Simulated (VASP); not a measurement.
# H2CClF: interstitial H from one void to a neighbouring one

How hard is this move in H2CClF: interstitial H from one void to a neighbouring one? Both ends are relaxed first, then a band of images between them. The start is a cell from a database of measured crystal structures.

Program: VASP 6.6.1. Level of theory: LDA; plane waves and PAW (Cl, F, C, H), in the first sound run; inputs show where later runs differ. Results are calculated unless marked as measured.

**1. The host crystal**

The structure is monoclinic, space group P2_1 (No. 4). Conventional cell: a = 5.021 Å, b = 4.148 Å, c = 6.768 Å, α = 90.00°, β = 108.21°, γ = 90.00°. Nearest to Cl lie 1 C at 1.79 Å. F has 1 C at 1.37 Å nearest. Nearest to C lie 2 H at 1.08 to 1.10 Å and 1 F at 1.37 Å and 1 Cl at 1.79 Å. Nearest to H lie 1 C at 1.08 Å. Nearest to H lie 1 C at 1.10 Å. Farther neighbours and most contacts between anions are not listed.

As a file:

```xyz
10
Lattice="5.0206 0.0000 0.0000 0.0000 4.1477 0.0000 -2.1143 0.0000 6.4288" Properties=species:S:1:pos:R:3 pbc="T T T"
Cl    2.8273    2.0992    4.0752
Cl    0.0789    0.0253    2.3536
F     1.6165    1.8976    6.3388
F     1.2898    3.9714    0.0900
C     1.5512    2.6537    5.1971
C     1.3551    0.5798    1.2318
H     0.5948    2.5135    4.7252
H     2.3115    0.4397    1.7036
H     1.7574    3.6960    5.4645
H     1.1489    1.6222    0.9643
```

**2. Relax the host**

The later steps need the crystal at this functional's own lattice; a raised cutoff keeps the stress reliable while the cell changes.

Input file INCAR:

```
SYSTEM = H2CClF
PREC = Normal
ENCUT = 520
EDIFF = 1E-05
NELM = 120
ISMEAR = 0
SIGMA = 0.1
LREAL = Auto
ALGO = Fast
GGA = CA
NBANDS = 30
LORBIT = 11
LWAVE = .FALSE.
LCHARG = .FALSE.
KPAR = 3
LASPH = .TRUE.
IBRION = 2
NSW = 40
ISIF = 3
EDIFFG = -0.03
POTIM = 0.4
```

Input file POSCAR:

```
H2CClF
1.0
    5.0206000000      0.0000000000      0.0000000000
    0.0000000000      4.1477000000      0.0000000000
   -2.1143188253      0.0000000000      6.4288463713
Cl F C H
2 2 2 4
Direct
    0.8301000000      0.5061000000      0.6339000000
    0.1699000000      0.0061000000      0.3661000000
    0.7372000000      0.4575000000      0.9860000000
    0.2628000000      0.9575000000      0.0140000000
    0.6494000000      0.6398000000      0.8084000000
    0.3506000000      0.1398000000      0.1916000000
    0.4280000000      0.6060000000      0.7350000000
    0.5720000000      0.1060000000      0.2650000000
    0.7080000000      0.8911000000      0.8500000000
    0.2920000000      0.3911000000      0.1500000000
```

Input file KPOINTS:

```
Automatic mesh
0
Gamma
3 4 3
0 0 0
```

PAW data sets: Cl, F, C and H (LDA family, release 64).

Run with:

```
$ mpirun -np 3 vasp_std
```

Log:

```text
[banner, memory and clock lines left out]
running    3 mpi-ranks, on    1 nodes
 distrk:  each k-point on    1 cores,    3 groups
 distr:  one band on    1 cores,    1 groups

 POSCAR found type information on POSCAR ClF C H
 POSCAR found :  4 types and      10 ions
 LDA part: xc-table for (Slater(with rela. corr.)+CA(PZ))
 , standard interpolation
 POSCAR, INCAR and KPOINTS ok, starting setup
 FFT: planning ... GRIDC
 FFT: planning ... GRID_SOFT
 FFT: planning ... GRID
 WAVECAR not read
 entering main loop
       N       E                     dE             d eps       ncg     rms          rms(c)
DAV:   1     0.227572683152E+03    0.22757E+03   -0.19477E+04   900   0.118E+03
DAV:   2    -0.331980375621E+02   -0.26077E+03   -0.25438E+03  1140   0.254E+02
DAV:   3    -0.514899861634E+02   -0.18292E+02   -0.18194E+02  1186   0.733E+01
DAV:   4    -0.516928096138E+02   -0.20282E+00   -0.20263E+00  1158   0.889E+00
DAV:   5    -0.516957927230E+02   -0.29831E-02   -0.29824E-02  1182   0.102E+00    0.163E+01
RMM:   6    -0.494348858600E+02    0.22609E+01   -0.24476E+00   900   0.767E+00    0.829E+00
RMM:   7    -0.489204076429E+02    0.51448E+00   -0.10911E+00   900   0.502E+00    0.270E+00
RMM:   8    -0.488929322769E+02    0.27475E-01   -0.14670E-01   900   0.193E+00    0.668E-01
RMM:   9    -0.488922997334E+02    0.63254E-03   -0.13048E-02   900   0.654E-01    0.179E-01
RMM:  10    -0.488921678131E+02    0.13192E-03   -0.26151E-03   900   0.307E-01    0.599E-02
RMM:  11    -0.488921813498E+02   -0.13537E-04   -0.43105E-04   913   0.125E-01    0.344E-02
RMM:  12    -0.488921894540E+02   -0.81042E-05   -0.16392E-04   870   0.699E-02    0.107E-02
RMM:  13    -0.488921887953E+02    0.65873E-06   -0.34182E-05   714   0.327E-02
   1 F= -.48892189E+02 E0= -.48892189E+02  d E =-.488922E+02
 curvature:   0.00 expect dE= 0.000E+00 dE for cont linesearch  0.000E+00
 trial: gam= 0.00000 g(F)=  0.178E+00 g(S)=  0.217E-01 ort = 0.000E+00 (trialstep = 0.100E+01)
 search vector abs. value=  0.200E+00
 bond charge predicted
       N       E                     dE             d eps       ncg     rms          rms(c)
DAV:   1    -0.488654436034E+02    0.26746E-01   -0.14276E+01   912   0.222E+01    0.310E+00
RMM:   2    -0.488579523434E+02    0.74913E-02   -0.34190E-01   900   0.356E+00    0.108E+00
RMM:   3    -0.488504243730E+02    0.75280E-02   -0.39323E-02   900   0.126E+00    0.409E-01
RMM:   4    -0.488490517999E+02    0.13726E-02   -0.90530E-03   900   0.564E-01    0.128E-01
RMM:   5    -0.488490542369E+02   -0.24370E-05   -0.96387E-04   900   0.204E-01    0.538E-02
RMM:   6    -0.488490685568E+02   -0.14320E-04   -0.27114E-04   900   0.987E-02    0.136E-02
RMM:   7    -0.488490714818E+02   -0.29249E-05   -0.63578E-05   835   0.463E-02
   2 F= -.48849071E+02 E0= -.48849071E+02  d E =0.431173E-01
[... from here on, the cycles between the ionic steps are left out ...]
   3 F= -.48931004E+02 E0= -.48931004E+02  d E =-.388149E-01
   4 F= -.48943710E+02 E0= -.48943710E+02  d E =-.127058E-01
   5 F= -.48943856E+02 E0= -.48943856E+02  d E =-.128523E-01
   6 F= -.48959299E+02 E0= -.48959299E+02  d E =-.154429E-01
   7 F= -.48975291E+02 E0= -.48975291E+02  d E =-.314353E-01
   8 F= -.48966362E+02 E0= -.48966362E+02  d E =-.225060E-01
   9 F= -.48978248E+02 E0= -.48978248E+02  d E =-.343915E-01
  10 F= -.48985397E+02 E0= -.48985397E+02  d E =-.714952E-02
  11 F= -.49003652E+02 E0= -.49003652E+02  d E =-.254040E-01
  12 F= -.49023541E+02 E0= -.49023541E+02  d E =-.452935E-01
  13 F= -.49025591E+02 E0= -.49025591E+02  d E =-.473432E-01
  14 F= -.49035317E+02 E0= -.49035317E+02  d E =-.972625E-02
  15 F= -.49041685E+02 E0= -.49041685E+02  d E =-.160944E-01
  16 F= -.49046825E+02 E0= -.49046825E+02  d E =-.513944E-02
  17 F= -.49050925E+02 E0= -.49050925E+02  d E =-.923998E-02
  18 F= -.49053181E+02 E0= -.49053181E+02  d E =-.225620E-02
  19 F= -.49053183E+02 E0= -.49053183E+02  d E =-.225764E-02
  20 F= -.49054134E+02 E0= -.49054134E+02  d E =-.951070E-03
  21 F= -.49055164E+02 E0= -.49055164E+02  d E =-.198114E-02
  22 F= -.49055752E+02 E0= -.49055752E+02  d E =-.588105E-03
  23 F= -.49055776E+02 E0= -.49055776E+02  d E =-.612018E-03
  24 F= -.49056262E+02 E0= -.49056262E+02  d E =-.486462E-03
  25 F= -.49056520E+02 E0= -.49056520E+02  d E =-.743774E-03
  26 F= -.49056866E+02 E0= -.49056866E+02  d E =-.346129E-03
  27 F= -.49056910E+02 E0= -.49056910E+02  d E =-.389888E-03
  28 F= -.49057334E+02 E0= -.49057334E+02  d E =-.424484E-03
  29 F= -.49057680E+02 E0= -.49057680E+02  d E =-.770103E-03
  30 F= -.49057944E+02 E0= -.49057944E+02  d E =-.263987E-03
  31 F= -.49058205E+02 E0= -.49058205E+02  d E =-.525113E-03
  32 F= -.49058210E+02 E0= -.49058210E+02  d E =-.530707E-03
 curvature:  -3.73 expect dE=-0.120E-02 dE for cont linesearch -0.411E-06
 trial: gam= 0.05264 g(F)=  0.185E-03 g(S)=  0.136E-03 ort =-0.332E-04 (trialstep = 0.378E+00)
 search vector abs. value=  0.346E-03
 bond charge predicted
       N       E                     dE             d eps       ncg     rms          rms(c)
DAV:   1    -0.490583118186E+02   -0.10101E-03   -0.25476E-03   948   0.303E-01    0.410E-02
RMM:   2    -0.490583118195E+02   -0.86266E-09   -0.82592E-05   897   0.567E-02
  33 F= -.49058312E+02 E0= -.49058312E+02  d E =-.101482E-03
 trial-energy change:   -0.000101  1 .order   -0.000100   -0.000121   -0.000079
 step:   1.0914(harm=  1.0914)  dis= 0.00117  next Energy=   -49.058385 (dE=-0.175E-03)
 reached required accuracy - stopping structural energy minimisation
```

It took 3.2 min on 3 MPI ranks of Intel Xeon Platinum 8488C (Sapphire Rapids), shared host; peak memory 0.51 GiB; 9.4 min of CPU time.

The logs omit lines about the potential files and the build; timing stands in the text.

Parts of OUTCAR (step 2):

```text
ion  position               nearest neighbor table
   1  0.830  0.506  0.634-   5 1.79
   2  0.170  0.006  0.366-   6 1.79
   3  0.737  0.458  0.986-   5 1.37
   4  0.263  0.958  0.014-   6 1.37
   5  0.649  0.640  0.808-   7 1.08   9 1.10   3 1.37   1 1.79
   6  0.351  0.140  0.192-   8 1.08  10 1.10   4 1.37   2 1.79
   7  0.428  0.606  0.735-   5 1.08
   8  0.572  0.106  0.265-   6 1.08
   9  0.708  0.891  0.850-   5 1.10
  10  0.292  0.391  0.150-   6 1.10

  LATTYP: Found a simple monoclinic cell.
 ALAT       =     5.0206000000
 B/A-ratio  =     0.8261363184
 C/A-ratio  =     1.3479663785
 COS(beta)  =    -0.3124178180

 Subroutine GETGRP returns: Found  2 space group operations
 (whereof  1 operations were pure point group operations)

The static configuration has the point symmetry C_1 .
 The point group associated with its full space group is C_2 .

 Found     15 irreducible k-points:

   k-points           NKPTS =     15   k-points in BZ     NKDIM =     15   number of bands    NBANDS=     30

   dimension x,y,z NGX =    28 NGY =   24 NGZ =   40
   dimension x,y,z NGXF=    56 NGYF=   48 NGZF=   80

   ENCUT  =  520.0 eV  38.22 Ry    6.18 a.u.   9.33  7.71 12.58*2*pi/ulx,y,z

   NELECT =      40.0000    total number of electrons

 k-points in reciprocal lattice and weights: Automatic mesh
   0.00000000  0.00000000  0.00000000       0.028
   0.33333333  0.00000000  0.00000000       0.056
   0.00000000  0.25000000  0.00000000       0.056
   0.33333333  0.25000000  0.00000000       0.111
   0.00000000  0.50000000  0.00000000       0.028
   0.33333333  0.50000000  0.00000000       0.056
   0.00000000  0.00000000  0.33333333       0.056
   0.33333333  0.00000000  0.33333333       0.056
  -0.33333333  0.00000000  0.33333333       0.056
[...]
0.33333333  0.50000000  0.33333333       0.056
  -0.33333333  0.50000000  0.33333333       0.056

 average (electrostatic) potential at core
       1 -98.8186       2 -98.8186       3 -79.5510       4 -79.5510       5 -59.5805
       6 -59.5805       7 -35.9003       8 -35.9003       9 -35.8853      10 -35.8853

 E-fermi :  -0.3650

 k-point     1 :       0.0000    0.0000    0.0000
  band No.  band energies     occupation
    ...
     16      -2.9799      2.00000
     17      -1.8851      2.00000
     18      -1.8566      2.00000
     19      -1.7702      2.00000
     20      -1.1616      2.00000
     21       5.4624      0.00000
     22       5.7101      0.00000
     23       6.3613      0.00000
     24       7.3577      0.00000
     25       7.4303      0.00000
    ...

 k-point     2 :       0.3333    0.0000    0.0000
  band No.  band energies     occupation
    ...
     16      -2.7732      2.00000
     17      -1.7013      2.00000
     18      -1.5837      2.00000
     19      -1.1514      2.00000
     20      -1.0112      2.00000
     21       5.1846      0.00000
     22       5.7418      0.00000
     23       6.1209      0.00000
     24       7.1577      0.00000
     25       7.6483      0.00000
    ...

 k-point     3 :       0.0000    0.2500    0.0000
  band No.  band energies     occupation
    ...
     16      -2.8460      2.00000
     17      -1.9592      2.00000
     18      -1.8427      2.00000
     19      -1.6506      2.00000
     20      -1.1326      2.00000
     21       5.4399      0.00000
     22       5.7608      0.00000
     23       6.5792      0.00000
     24       7.2301      0.00000
     25       7.8072      0.00000
    ...

  Total       -0.0314995     -0.0500441      0.0039105      0.0000000      0.0000000      0.1233185
  in kB       -0.4474937     -0.7109453      0.0555539      0.0000000      0.0000000      1.7519088
  external PRESSURE =      -0.3676284 kB  Pullay stress =       0.0000000 kB

  energy-cutoff  :      520.00
  volume of cell :      112.78
      direct lattice vectors                 reciprocal lattice vectors
     4.743776155  0.000000000 -0.054740051     0.211623195  0.000000000  0.071119147
     0.000000000  3.876913677  0.000000000     0.000000000  0.257937133  0.000000000
    -2.068844499  0.000000000  6.156084561     0.001881759  0.000000000  0.163073307

 POSITION                                       TOTAL-FORCE (eV/Angst)
 -----------------------------------------------------------------------------------
      2.65237      1.93969      3.81606        -0.001492      0.001892      0.008936
      0.02257      0.00124      2.28528         0.001492      0.001892     -0.008936
      1.47995      1.71897      6.08697         0.003137     -0.001624     -0.005942
      1.19499      3.65743      0.01437        -0.003137     -0.001624      0.005942
      1.41639      2.48585      4.94185        -0.019285      0.005191     -0.006799
      1.25854      0.54740      1.15949         0.019285      0.005191      0.006799
      0.43093      2.34272      4.47199        -0.011341     -0.013663     -0.006260
      2.24401      0.40427      1.62935         0.011341     -0.013663      0.006260
      1.62683      3.53313      5.20567         0.005551      0.008204     -0.003237
      1.04810      1.59467      0.89567        -0.005551      0.008204      0.003237
 -----------------------------------------------------------------------------------
    total drift:                               -0.000007     -0.003877      0.000022

  FREE ENERGIE OF THE ION-ELECTRON SYSTEM (eV)
  ---------------------------------------------------
  free  energy   TOTEN  =       -49.0583118195 eV

  energy  without entropy=      -49.0583118195  energy(sigma->0) =      -49.05831182

 reached required accuracy - stopping structural energy minimisation

 total charge
# of ion       s       p       d       tot
------------------------------------------
    1        1.601   3.503   0.000   5.104
    2        1.601   3.503   0.000   5.104
    3        1.735   4.356   0.000   6.091
    4        1.735   4.356   0.000   6.091
    5        0.830   1.635   0.000   2.466
    6        0.830   1.635   0.000   2.466
    7        0.623   0.049   0.000   0.672
    8        0.623   0.049   0.000   0.672
    9        0.623   0.049   0.000   0.672
   10        0.623   0.049   0.000   0.672
--------------------------------------------------
tot         10.826  19.185   0.000  30.011

[... 3 further parts left out ...]
```

CONTCAR:

```
H2CClF
   1.00000000000000
     4.7437761551707300    0.0000000000000000   -0.0547400514777202
     0.0000000000000000    3.8769136772327317    0.0000000000000000
    -2.0688444993481387    0.0000000000000000    6.1560845606307124
  Cl              F               C               H
     2     2     2     4
Direct
     0.8326972397906621    0.5003189741514565    0.6272891854883474
     0.1673027602093377    0.0003189741514564    0.3727108145116524
     0.7460911403766933    0.4433870728812560    0.9954074015923549
     0.2539088596233066    0.9433870728812561    0.0045925984076451
     0.6512024867405849    0.6411936867636043    0.8085498971773979
     0.3487975132594149    0.1411936867636047    0.1914501028226021
     0.4092381444908492    0.6042756992328896    0.7300736148282484
     0.5907618555091509    0.1042756992328898    0.2699263851717517
     0.7144971387164061    0.9113245669708042    0.8519671656292404
     0.2855028612835938    0.4113245669708039    0.1480328343707598
```

The gap is read on the k-mesh alone, so it is an upper bound where the band edges lie off the mesh. After so large a change of volume the plane waves of the start cell no longer fit, so the final stress carries a basis-set error. The run keeps the 2 symmetry operations of its start, so it cannot find a distortion of lower symmetry.

The steps of the relaxation (22 of 33):

| step | energy less that of the first step (eV) | largest force (eV/Å) | pressure (GPa) | volume (Å³) |
| --- | --- | --- | --- | --- |
| 1 | 0.0000 | 1.1024 | -0.90 | 133.87 |
| 3 | -0.0388 | 0.3203 | -1.09 | 133.41 |
| 4 | -0.0515 | 0.3984 | -1.15 | 132.00 |
| 6 | -0.0671 | 0.2856 | -0.86 | 130.40 |
| 7 | -0.0831 | 0.4277 | -0.42 | 127.46 |
| 9 | -0.0861 | 0.6408 | -0.01 | 125.52 |
| 10 | -0.0932 | 0.5790 | -0.01 | 124.82 |
| 12 | -0.1314 | 0.3203 | 0.32 | 118.62 |
| 13 | -0.1334 | 0.4616 | 0.43 | 116.87 |
| 15 | -0.1495 | 0.2394 | -0.59 | 114.79 |
| 16 | -0.1546 | 0.1723 | -0.36 | 114.29 |
| 18 | -0.1610 | 0.0922 | 0.12 | 113.00 |
| 19 | -0.1610 | 0.0885 | 0.12 | 113.01 |
| 21 | -0.1630 | 0.0807 | -0.06 | 112.77 |
| 22 | -0.1636 | 0.0516 | 0.05 | 112.69 |
| 24 | -0.1641 | 0.0452 | 0.09 | 112.65 |
| 25 | -0.1643 | 0.0578 | 0.12 | 112.62 |
| 27 | -0.1647 | 0.0777 | -0.01 | 112.69 |
| 28 | -0.1651 | 0.0417 | -0.03 | 112.72 |
| 30 | -0.1658 | 0.0616 | -0.07 | 112.79 |
| 31 | -0.1660 | 0.0329 | -0.05 | 112.79 |
| 33 | -0.1661 | 0.0211 | -0.04 | 112.78 |

| cell as run | before | after | change |
| --- | --- | --- | --- |
| a (Å) | 5.021 | 4.744 | -5.5 % |
| b (Å) | 4.148 | 3.877 | -6.5 % |
| c (Å) | 6.768 | 6.494 | -4.0 % |
| β (°) | 108.21 | 109.24 | +1.0 % |
| volume (Å³/atom) | 13.39 | 11.28 | -15.8 % |

The atoms that moved most (Å, as changes of fractional coordinates times the final cell):

| atom | dx | dy | dz | length |
| --- | --- | --- | --- | --- |
| H7 | -0.079 | -0.007 | -0.029 | 0.084 |
| H8 | 0.079 | -0.007 | 0.029 | 0.084 |
| H9 | 0.027 | 0.078 | 0.012 | 0.084 |
| H10 | -0.027 | 0.078 | -0.012 | 0.084 |
| F3 | 0.023 | -0.055 | 0.057 | 0.083 |
| F4 | -0.023 | -0.055 | -0.057 | 0.083 |
| Cl1 | 0.026 | -0.022 | -0.041 | 0.053 |
| Cl2 | -0.026 | -0.022 | 0.041 | 0.053 |

The relaxed structure:

```xyz
10
Lattice="4.7438 0.0000 -0.0547 0.0000 3.8769 0.0000 -2.0688 0.0000 6.1561" Properties=species:S:1:pos:R:3 pbc="T T T"
Cl    2.6524    1.9397    3.8161
Cl    0.0226    0.0012    2.2853
F     1.4799    1.7190    6.0870
F     1.1950    3.6574    0.0144
C     1.4164    2.4859    4.9419
C     1.2585    0.5474    1.1595
H     0.4309    2.3427    4.4720
H     2.2440    0.4043    1.6294
H     1.6268    3.5331    5.2057
H     1.0481    1.5947    0.8957
```

A gap read on the k-mesh alone can miss the band edges.

This step gave:

* electronic cycles: 182
* electrons: 40
* free energy (TOTEN): -49.06 eV
* Fermi energy: -0.365 eV
* labelled metallic, from the levels on this mesh: no
* gap on the k-mesh: 6.074 eV
* least direct gap on the k-mesh: 6.196 eV

The run ended after 33 ionic steps, 0.166 eV below its first step, once forces and stress met EDIFFG = -0.03.

An edge changed by 7 % against the database cell.

[end of part 1 of 5]

[Lines on the potential files, build, host, timing and source positions are cut from VASP's logs without a mark.]

[Logs are printed without paths, hosts, clocks, repeated set-up lines and the standing remarks that a program may print on its own settings, such as how far it seeks lower states.]

[Hosts, paths, dates, database ids (printed as entryN), source tags and the programs' standing remarks are cut or masked in the printed files.]

[Runs that stopped without an error message from VASP are left out.]
